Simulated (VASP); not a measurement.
# GaN (P6_3mc) in VASP: single point with PBEsol

Aim: the single point of GaN with PBEsol.

All numbers are computed with VASP 6.6.1; they aren't measurements. Logs are shortened: lines on timing, memory, paths and dates and some standing lists are left out, and cuts for length are marked.

**What was measured.**

“Studying electronic properties in GaN without electrical contacts using γ-γ vs e−-γ Perturbed Angular Correlations”, 2019, pmc:6823545 quotes, for a bulk crystal of GaN: band gap 3.503 ± 0.005 eV (direct).

How close the calculation comes is told below.

### Step 1. The cell of the first run

It takes space group P6_3mc (No. 186, hexagonal). Conventional cell: a = 3.180 Å, b = 3.180 Å, c = 5.166 Å, α = 90.00°, β = 90.00°, γ = 120.00°. Within 2.6 Å of Ga (site symmetry 3m) lie 4 N at 1.94 to 1.95 Å. Within 2.6 Å of N (site symmetry 3m) lie 4 Ga at 1.94 to 1.95 Å.

### Step 2. Single point, PBEsol

INCAR reads:

```
PREC = Accurate ; ENCUT = 520
EDIFF = 1E-6 ; ISMEAR = 0
SIGMA = 0.01 ; LREAL = F
LASPH = T ; NELM = 80
ALGO = Normal ; ISIF = 2
LWAVE = F ; LCHARG = T
GGA = PS ; LELF = T
LVHAR = T ; NBANDS = 26
LUSENCCL = F
```

KPOINTS reads:

```
regular mesh
0
Gamma
  6 6 4
```

POSCAR reads:

```
GaN
1.0
    3.1800000000      0.0000000000      0.0000000000
   -1.5900000000      2.7539607840      0.0000000000
    0.0000000000      0.0000000000      5.1660000000
Ga N
2 2
Direct
    0.3333333333      0.6666666667      0.0039570039
    0.6666666667      0.3333333333      0.5039570039
    0.3333333333      0.6666666667      0.3810429961
    0.6666666667      0.3333333333      0.8810429961
```

Potentials or basis: VASP PAW PBE potentials, release 64 (Ga_d, N).

Command:

```console
$ cat potpaw_PBE.64/Ga_d/POTCAR potpaw_PBE.64/N/POTCAR > POTCAR
$ mpirun -np 1 vasp_std > vasp.out
```

OUTCAR:

```text
PREC = Accurate
   ENCUT = 520
   EDIFF = 1E-6
   ISMEAR = 0
   LREAL = F
   LASPH = T
   NELM = 80
   ISIF = 2
   GGA = PS

 ion  position               nearest neighbor table
   1  0.333  0.667  0.004-   4 1.94   4 1.94   4 1.94   3 1.95
   2  0.667  0.333  0.504-   3 1.94   3 1.94   3 1.94   4 1.95
   3  0.333  0.667  0.381-   2 1.94   2 1.94   2 1.94   1 1.95
   4  0.667  0.333  0.881-   1 1.94   1 1.94   1 1.94   2 1.95

  LATTYP: Found a hexagonal cell.
 ALAT       =     3.1800000000
 C/A-ratio  =     1.6245283019

  Lattice vectors:

 A1 = (   3.1800000000,   0.0000000000,   0.0000000000)
 A2 = (  -1.5900000000,   2.7539607840,   0.0000000000)
 A3 = (   0.0000000000,   0.0000000000,   5.1660000000)

Analysis of symmetry for initial positions (statically):
=====================================================================
 Subroutine PRICEL returns:
 Original cell was already a primitive cell.

 Routine SETGRP: Setting up the symmetry group for a
 hexagonal supercell.

 Subroutine GETGRP returns: Found 12 space group operations
 (whereof  6 operations were pure point group operations)
 out of a pool of 24 trial point group operations.

The static configuration has the point symmetry C_3v.
 The point group associated with its full space group is C_6v.

Analysis of symmetry for dynamics (positions and initial velocities):
=====================================================================
 Subroutine PRICEL returns:
 Original cell was already a primitive cell.

 Routine SETGRP: Setting up the symmetry group for a
 hexagonal supercell.

 Subroutine GETGRP returns: Found 12 space group operations
 (whereof  6 operations were pure point group operations)
 out of a pool of 24 trial point group operations.

The dynamic configuration has the point symmetry C_3v.
 The point group associated with its full space group is C_6v.

 Subroutine INISYM returns: Found 12 space group operations
 (whereof  6 operations are pure point group operations),
 and found     1 'primitive' translations

----------------------------------------------------------------------------------------

                                     Primitive cell

  volume of cell :      45.2417

  direct lattice vectors                    reciprocal lattice vectors
     3.180000000  0.000000000  0.000000000     0.314465409  0.181556688 -0.000000000
[... 84 lines left out ...]
   ENCUT  =  520.0 eV  38.22 Ry    6.18 a.u.   5.91  5.91  9.61*2*pi/ulx,y,z
   NELM   =     80;   NELMIN=  2; NELMDL= -5     # of ELM steps
   EDIFF  = 0.1E-05   stopping-criterion for ELM
   LREAL  =      F    real-space projection
   EDIFFG = 0.1E-04   stopping-criterion for IOM
   NSW    =      0    number of steps for IOM
   IBRION =     -1    ionic relax: 0-MD 1-quasi-New 2-CG
   NFREE  =      0    steps in history (QN), initial steepest desc. (CG)
   ISIF   =      2    stress and relaxation
   ISYM   =      2    0-nonsym 1-usesym 2-fastsym
   POTIM  = 0.5000    time-step for ionic-motion
   TEBEG  =    0.0;   TEEND  =   0.0 temperature during run
   PSTRESS=    0.0 pullay stress
   NELECT =      36.0000    total number of electrons
   NUPDOWN=      -1.0000    fix difference up-down
   EMIN   =  10.00;   EMAX   =-10.00  energy-range for DOS
   EFERMI =   0.00;   METHOD = LEGACY
   ISMEAR =     0;   SIGMA  =   0.01  broadening in eV -4-tet -1-fermi 0-gaus
   EFERMI_NEDOS =   21; number of points for ismear=-14 and -15
   IALGO  =     38    algorithm
   IMIX   =      4    mixing-type and parameters
     AMIX     =   0.40;   BMIX     =  1.00
     AMIX_MAG =   1.60;   BMIX_MAG =  1.00
  volume/ion in A,a.u.               =      11.31        76.33
  Fermi-wavevector in a.u.,A,eV,Ry     =   1.517036  2.866782 31.312427  2.301398
  Thomas-Fermi vector in A             =   2.626345
   LORBIT       =      0    0 simple, 1 ext, 2 COOP (PROOUT), +10 PAW based schemes
   GGA     = PS    functional components
   LHFCALC =     F    Hartree Fock is set to
   AEXX    =    0.0000 exact exchange contribution
   IVDW    =     0    specifies the selected vdW correction
   LEPSILON=     F    determine dielectric tensor
   LRPA    =     F    only Hartree local field effects (RPA)
 non-spin polarized calculation
 Gauss-broadening in eV      SIGMA  =   0.01
  energy-cutoff  :      520.00
  volume of cell :       45.24
 maximum number of plane-waves:      1236
 NGX is ok and might be reduce to    24
   NGX = 11   NGY = 11   NGZ = 19

 number of electron      36.0000002 magnetization

 Free energy of the ion-electron system (eV)
  ---------------------------------------------------
  ext. energy  EPLUGINS =         0.00000000
  ---------------------------------------------------
  free energy    TOTEN  =       -26.26311105 eV

  energy without entropy =      -26.26311105  energy(sigma->0) =      -26.26311105

 E-fermi :   5.3481     XC(G=0): -11.9567

 val. band max:        5.2926773111   @ k =   0.0000   0.0000   0.0000
 cond. band min:       7.2312644623   @ k =   0.0000   0.0000   0.0000
 fundamental gap:      1.9385871512
 Fermi energy:         5.3481291877

 k-point     1 :       0.0000    0.0000    0.0000
  band No.  band energies     occupation
      1     -10.7670      2.00000
      2      -9.7790      2.00000
      3      -8.1138      2.00000
      4      -8.0985      2.00000
      5      -8.0985      2.00000
      6      -8.0343      2.00000
[... 598 lines left out ...]
     25      19.1862      0.00000
     26      19.2100      0.00000

------------------------ aborting loop because EDIFF is reached ----------------------------------------

  FORCE on cell =-STRESS in cart. coord.  units (eV):
  Direction    XX          YY          ZZ          XY          YZ          ZX
  --------------------------------------------------------------------------------------
  -------------------------------------------------------------------------------------
  Total        0.1625936      0.1625936      0.4005800      0.0000000      0.0000000      0.0000000
  in kB        5.7580411      5.7580411     14.1860218      0.0000000      0.0000000      0.0000000
  external PRESSURE =       8.5673680 kB  Pullay stress =       0.0000000 kB

 VOLUME and BASIS-vectors are now :
 -----------------------------------------------------------------------------
  energy-cutoff  :      520.00
  volume of cell :       45.24
      direct lattice vectors                 reciprocal lattice vectors
     3.180000000  0.000000000  0.000000000     0.314465409  0.181556688 -0.000000000
    -1.590000000  2.753960784  0.000000000     0.000000000  0.363113377  0.000000000
     0.000000000  0.000000000  5.166000000     0.000000000 -0.000000000  0.193573364

 POSITION                                       TOTAL-FORCE (eV/Angst)
 -----------------------------------------------------------------------------------
     -0.00000      1.83597      0.02044         0.000000      0.000000     -0.000665
      1.59000      0.91799      2.60344         0.000000     -0.000000     -0.000665
     -0.00000      1.83597      1.96847        -0.000000      0.000000      0.000665
      1.59000      0.91799      4.55147         0.000000      0.000000      0.000665
 -----------------------------------------------------------------------------------
    total drift:                               -0.000001     -0.000002      0.000284

  FREE ENERGIE OF THE ION-ELECTRON SYSTEM (eV)
  ---------------------------------------------------
  free  energy   TOTEN  =       -26.2631110484 eV

  energy  without entropy=      -26.2631110484  energy(sigma->0) =      -26.26311105
```

stdout:

```text
[vt-gpu-oc-0:15024] opal_ifinit: socket() failed with errno=97
 Offloading initialized ...    1 GPUs detected
 POSCAR found type information on POSCAR GaN
 POSCAR found :  2 types and       4 ions
 scaLAPACK will be used selectively (only on CPU)
 -----------------------------------------------------------------------------
|                                                                             |
|                                                                             |
|     You enforced a specific xc type in the INCAR file but a different       |
|     I HOPE YOU KNOW WHAT YOU ARE DOING!                                     |
|                                                                             |
 -----------------------------------------------------------------------------

 LDA part: xc-table for (Slater+PW92), standard interpolation
 POSCAR, INCAR and KPOINTS ok, starting setup
 FFT: planning ... GRIDC
 FFT: planning ... GRID_SOFT
 FFT: planning ... GRID
 WAVECAR not read
 entering main loop
```

It took 67 s on 1 × NVIDIA H100 80GB with 1 thread of Intel Xeon Platinum 8481C at 2.70GHz (Sapphire Rapids), shared host; peak memory 1.2 GiB.

What came out:

```yaml
Free_energy: -26.2631 eV
Pressure: 0.9 GPa
Band_gap_on_the_k_mesh: 1.94 eV, direct
```

Caveat: the PAW data sets were made with another functional, which shifts forces and pressure a little.

### Step 3. Comparison with measurements

Step 2. Against the measured gap of GaN, 3.503 eV (direct; quoted in “Studying electronic properties in GaN without electrical contacts using γ-γ vs e−-γ Perturbed Angular Correlations”, 2019, pmc:6823545), the calculated 1.94 eV is off by -1.56 eV. Spin-orbit coupling on Ga is left out. The value is that of PBEsol, without temperature or zero-point motion. Semilocal functionals fall short of measured gaps as a rule.
